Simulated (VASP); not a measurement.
# HfGa15O24 (a cell with a defect) in VASP: single point with PBE

Aim: the single point of HfGa15O24 (a cell with a defect) with PBE.

Everything below comes from runs of VASP 6.6.1. Logs are shortened: lines on timing, memory, paths and dates and some standing lists are left out, and cuts for length are marked.

## Step 1: The cell of the first run

The cell holds a defect, 40 atoms: a = 5.399 Å, b = 10.798 Å, c = 10.798 Å, α = 55.86°, β = 55.86°, γ = 55.86°.

## Step 2: Single point, PBE, collinear spin

INCAR

```
SYSTEM = HfGa15O24
ALGO     = Normal         ! electronic algorithm
EDIFF    = 1E-6           ! SCF threshold, eV
ENCUT    = 520            ! plane-wave cutoff, eV
GGA      = PE             ! functional
GGA_COMPAT= .FALSE.      
ISIF     = 2              ! what is computed and relaxed
ISMEAR   = 0              ! smearing method
ISPIN    = 2              ! spin polarisation
LASPH    = .TRUE.         ! aspherical terms in the spheres
LCHARG   = .TRUE.         ! write CHGCAR
LELF     = .TRUE.         ! ELF
LMAXMIX  = 4              ! l up to which the mixer works
LORBIT   = 11             ! projections on sites
LREAL    = Auto         
LVHAR    = .TRUE.       
LWAVE    = .FALSE.        ! write WAVECAR
MAGMOM   = 0 0.02 0.01 0.01 0.01 0.01 0.01 0.01 0.01 0.01 0.01 0.01 0.01 0.01 0.02 0.01 0.02 0.02 0.02 0.02 0.02 0.02 0.02 0.02 0.02 0.02 0.02 0.02 0.02 0.02 0.02 0.02 0.01 0.02 0.02 0.02 0.02 0.02 0.02 0.02 ! initial moments
NBANDS   = 204            ! bands
NELM     = 200            ! most SCF steps
NUPDOWN  = 1.0            ! fixed moment
PREC     = Accurate       ! precision mode
SIGMA    = 0.01           ! smearing width, eV
```

KPOINTS

```
Automatic mesh
0
Gamma
  1 1 1
  0.25 0.25 0.25
```

POSCAR

```
HfGa15O24
1.0
    2.5289754500      1.4601046700      4.5413080100
   -5.0579508900      2.9202093400      9.0826160100
    0.0000000000     -5.8404185800      9.0826160400
Hf Ga O
1 15 24
Direct
    0.8558413500      0.4279206800      0.4279206800
    0.6441586500      0.3220793200      0.3220793200
    0.1441586500      0.0720793200      0.0720793200
    0.3558413500      0.1779206800      0.1779206800
    0.8558413500      0.4279206800      0.9279206800
    0.6441586500      0.3220793200      0.8220793200
    0.1441586500      0.0720793200      0.5720793200
    0.3558413500      0.1779206800      0.6779206800
    0.8558413500      0.9279206800      0.4279206800
    0.6441586500      0.8220793200      0.3220793200
    0.1441586500      0.5720793200      0.0720793200
    0.3558413500      0.6779206800      0.1779206800
    0.8558413500      0.9279206800      0.9279206800
    0.6441586500      0.8220793200      0.8220793200
    0.1441586500      0.5720793200      0.5720793200
    0.3558413500      0.6779206800      0.6779206800
    0.7500000000      0.2234501500      0.0265498500
    0.4469003100      0.0265498500      0.3750000000
    0.0530996900      0.3750000000      0.2234501500
    0.2500000000      0.2765498500      0.4734501500
    0.9469003100      0.1250000000      0.2765498500
    0.5530996900      0.4734501500      0.1250000000
    0.7500000000      0.2234501500      0.5265498500
    0.4469003100      0.0265498500      0.8750000000
    0.0530996900      0.3750000000      0.7234501500
    0.2500000000      0.2765498500      0.9734501500
    0.9469003100      0.1250000000      0.7765498500
    0.5530996900      0.4734501500      0.6250000000
    0.7500000000      0.7234501500      0.0265498500
    0.4469003100      0.5265498500      0.3750000000
    0.0530996900      0.8750000000      0.2234501500
    0.2500000000      0.7765498500      0.4734501500
    0.9469003100      0.6250000000      0.2765498500
    0.5530996900      0.9734501500      0.1250000000
    0.7500000000      0.7234501500      0.5265498500
    0.4469003100      0.5265498500      0.8750000000
    0.0530996900      0.8750000000      0.7234501500
    0.2500000000      0.7765498500      0.9734501500
    0.9469003100      0.6250000000      0.7765498500
    0.5530996900      0.9734501500      0.6250000000
```

Potentials or basis: VASP PAW PBE potentials, release 64 (Hf_pv, Ga_d, O).

The run is started by

```sh
$ cat potpaw_PBE.64/Hf_pv/POTCAR potpaw_PBE.64/Ga_d/POTCAR potpaw_PBE.64/O/POTCAR > POTCAR
$ mpirun -np 1 vasp_std > vasp.out
```

OUTCAR:

```text
SYSTEM = HfGa15O24
   EDIFF = 1E-6
   ENCUT = 520
   GGA = PE
   ISIF = 2
   ISMEAR = 0
   ISPIN = 2
   LASPH = .TRUE.
   LORBIT = 11
   LREAL = Auto
   NELM = 200
   NUPDOWN = 1.0
   PREC = Accurate

 ion  position               nearest neighbor table
   1  0.856  0.428  0.428-  28 1.95  33 1.95  20 1.95  30 2.10  23 2.10  19 2.10   2 2.88  15 2.98
                            11 2.98   7 2.98   6 3.36  10 3.36   2 3.36
   2  0.644  0.322  0.322-  21 1.95  22 1.95  20 1.95  19 2.10  23 2.10  30 2.10   1 2.88   1 3.36

   3  0.144  0.072  0.072-  24 1.95  31 1.95  17 1.95  34 2.10  26 2.10  21 2.10   4 2.88
   4  0.356  0.178  0.178-  19 1.95  18 1.95  17 1.95  21 2.10  26 2.10  34 2.10   3 2.88
   5  0.856  0.428  0.928-  22 1.95  39 1.95  26 1.95  36 2.10  17 2.10  25 2.10   6 2.88
   6  0.644  0.322  0.822-  27 1.95  28 1.95  26 1.95  25 2.10  17 2.10  36 2.10   5 2.88   1 3.36
[... 37 lines left out ...]
  39  0.947  0.625  0.777-  14 1.95   5 1.95  16 2.10  15 2.10
  40  0.553  0.973  0.625-   9 1.95  14 1.95   7 2.10   8 2.10

  LATTYP: Found a base centered monoclinic cell.
 ALAT       =    14.7964817495
 B/A-ratio  =     0.6836693984
 C/A-ratio  =     0.3648959286
 COS(beta)  =    -0.0893299994

  Lattice vectors:

 A1 = (   7.5869263400,  -1.4601046700,  -4.5413080000)
 A2 = (   2.5289754500,   7.3005232500,  -4.5413080300)
 A3 = (   2.5289754500,   1.4601046700,   4.5413080100)

Analysis of symmetry for initial positions (statically):
=====================================================================
 Subroutine PRICEL returns:
 Original cell was already a primitive cell.

 Routine SETGRP: Setting up the symmetry group for a
 base centered monoclinic supercell.

 Subroutine GETGRP returns: Found  1 space group operations
 (whereof  1 operations were pure point group operations)
 out of a pool of  4 trial point group operations.

The static configuration has the point symmetry C_1 .

Analysis of symmetry for dynamics (positions and initial velocities):
=====================================================================
 Subroutine PRICEL returns:
 Original cell was already a primitive cell.

 Routine SETGRP: Setting up the symmetry group for a
 base centered monoclinic supercell.

 Subroutine GETGRP returns: Found  1 space group operations
 (whereof  1 operations were pure point group operations)
 out of a pool of  4 trial point group operations.

The dynamic configuration has the point symmetry C_1 .

Analysis of structural, dynamic, and magnetic symmetry:
[... 205 lines left out ...]
  ---------------------------------------------------
  ext. energy  EPLUGINS =         0.00000000
  ---------------------------------------------------
  free energy    TOTEN  =      -246.72582132 eV

  energy without entropy =     -246.72582132  energy(sigma->0) =     -246.72582132

 E-fermi :   4.2633     XC(G=0): -12.0060

 val. band max:        7.7067191780   @ k =   0.2500   0.2500   0.2500
 cond. band min:       7.7705018288   @ k =   0.2500   0.2500   0.2500
 fundamental gap:      0.0637826508
 Fermi energy:         7.7708311591

 spin component 1

 k-point     1 :       0.2500    0.2500    0.2500
  band No.  band energies     occupation
      1     -25.0427      1.00000
      2     -25.0278      1.00000
      3     -24.9631      1.00000
      4     -14.4671      1.00000
      5     -13.7503      1.00000
      6     -13.6527      1.00000
[... 178 lines left out ...]
    185      10.7219      0.00000
    186      10.8079      0.00000
 Fermi energy:         4.2633139819

 spin component 2

 k-point     1 :       0.2500    0.2500    0.2500
  band No.  band energies     occupation
      1     -25.0382      1.00000
      2     -25.0239      1.00000
      3     -24.9564      1.00000
      4     -14.4357      1.00000
      5     -13.7207      1.00000
      6     -13.6238      1.00000
[... 178 lines left out ...]
    185      10.7760      0.00000
    186      10.8578      0.00000
 [bands above 186 left out]

------------------------ aborting loop because EDIFF is reached ----------------------------------------

  FORCE on cell =-STRESS in cart. coord.  units (eV):
  Direction    XX          YY          ZZ          XY          YZ          ZX
  --------------------------------------------------------------------------------------
  -------------------------------------------------------------------------------------
  Total       21.7741246     21.8723545     19.5984431     -0.2055163      0.2215549      0.1241513
  in kB       86.6823123     87.0733632     78.0209718     -0.8181560      0.8820054      0.4942437
  external PRESSURE =      83.9255491 kB  Pullay stress =       0.0000000 kB

 VOLUME and BASIS-vectors are now :
 -----------------------------------------------------------------------------
  energy-cutoff  :      520.00
  volume of cell :      402.46
      direct lattice vectors                 reciprocal lattice vectors
     2.528975450  1.460104670  4.541308010     0.197708523  0.114147069  0.073400291
    -5.057950890  2.920209340  9.082616010    -0.098854261  0.057073535  0.036700146
     0.000000000 -5.840418580  9.082616040    -0.000000000 -0.114147069  0.036700146

 POSITION                                       TOTAL-FORCE (eV/Angst)
 -----------------------------------------------------------------------------------
     -0.00000      0.00000     11.65992         0.014849      0.054353     -0.043760
      0.00000      0.00000      8.77597         0.661042      0.545785     -0.927245
      0.00000      0.00000      1.96401         0.042223      0.103971     -0.072997
     -0.00000      0.00000      4.84796         0.479068      0.185380     -0.321524
     -0.00000     -2.92021     16.20123         0.038314      0.008974      0.019458
      0.00000     -2.92021     13.31728         0.151654     -0.868948      0.391928
[... 32 lines left out ...]
     -0.76653     -1.32767     17.02991         0.157932      0.092622     -0.072409
     -3.52489      0.00000     17.02990        -0.204717      0.128017      0.053582
 -----------------------------------------------------------------------------------
    total drift:                                0.000072      0.000029      0.001759

  FREE ENERGIE OF THE ION-ELECTRON SYSTEM (eV)
  ---------------------------------------------------
  free  energy   TOTEN  =      -246.7258213211 eV

  energy  without entropy=     -246.7258213211  energy(sigma->0) =     -246.72582132

 total charge

# of ion       s       p       d       tot
------------------------------------------
    1        0.385   6.854   1.713   8.953
    2        0.697   0.700  10.223  11.620
    3        0.681   0.692  10.221  11.593
    4        0.681   0.692  10.221  11.594
    5        0.683   0.692  10.220  11.596
    6        0.684   0.693  10.221  11.598
[... 32 lines left out ...]
   39        1.565   3.485   0.000   5.050
   40        1.565   3.486   0.000   5.050
--------------------------------------------------
tot         48.262 101.220 155.035 304.517

 magnetization (x)

# of ion       s       p       d       tot
------------------------------------------
    1        0.005   0.001   0.004   0.010
    2        0.035   0.003   0.000   0.039
    3        0.022   0.002   0.000   0.024
    4        0.023   0.002   0.000   0.025
    5        0.025   0.002   0.000   0.027
    6        0.025   0.002   0.000   0.027
[... 32 lines left out ...]
   39        0.009   0.007   0.000   0.016
   40        0.008   0.008   0.000   0.016
--------------------------------------------------
tot          0.606   0.218   0.006   0.830
```

Run time: 14 min. Hardware: 1 thread of AMD EPYC 7R43 (Zen 3), shared host; peak memory 0.78 GiB.

What came out:

```
Free energy                                           : -246.7258 eV
Pressure                                              : 8.4 GPa
Largest force                                         : 1.457 eV/Å
Net moment                                            : 1.00 μB per cell
Site moments                                          : Hf +0.01; Ga +0.04, +0.02, +0.03 (each value once); O +0.02, +0.01 (each value once) μB
Valence electrons inside the program's atomic spheres : Hf 8.95; Ga 11.62, 11.59, 11.60, 11.61 (each value once); O 5.05, 5.10, 5.12 (each value once)
```

Forces on the atoms (eV/Å):
```
Hf   0.015  0.054 -0.044
Ga   0.661  0.546 -0.927
Ga   0.042  0.104 -0.073
Ga   0.479  0.185 -0.322
Ga   0.038  0.009  0.019
Ga   0.152 -0.869  0.392
Ga   1.177 -0.776 -0.368
Ga   0.423 -0.909  0.097
Ga  -0.048  0.018  0.009
Ga  -0.760  0.322  0.396
Ga  -0.053  1.263 -0.368
Ga  -0.312  0.941  0.098
Ga  -0.003 -0.038 -0.029
Ga  -0.032  0.021  0.002
Ga  -1.139 -0.602  0.059
Ga  -0.592 -0.226  0.440
O   -0.125  0.019  0.031
O   -0.270 -0.044  0.141
O    0.153  0.318 -0.343
O    1.132  0.151  0.863
O   -0.262 -0.061  0.216
O   -0.155 -0.400  0.206
O   -0.018 -0.332 -0.555
O   -0.047  0.121 -0.035
O    0.161  0.405 -0.132
O   -0.007  0.045  0.018
O   -0.176  0.395 -0.026
O   -0.497 -0.977  0.624
O    0.178 -0.257  0.101
O   -0.472 -0.056 -0.627
O    0.185 -0.217 -0.121
O    0.360 -0.068 -0.079
O   -0.540  0.885  0.677
O    0.085 -0.101  0.030
O    0.162  0.014 -0.246
O    0.091  0.059 -0.126
O   -0.040  0.065  0.021
O    0.101 -0.227 -0.002
O    0.158  0.093 -0.072
O   -0.205  0.128  0.054
```

Caveat: the k points lie up to 1.17 Å⁻¹ apart, too coarse for converged energies, forces and pressures; spin-orbit coupling is left out, which moves the levels of the heavy elements; the total moment is fixed, so each spin has its own Fermi level and the state may be an excited one.
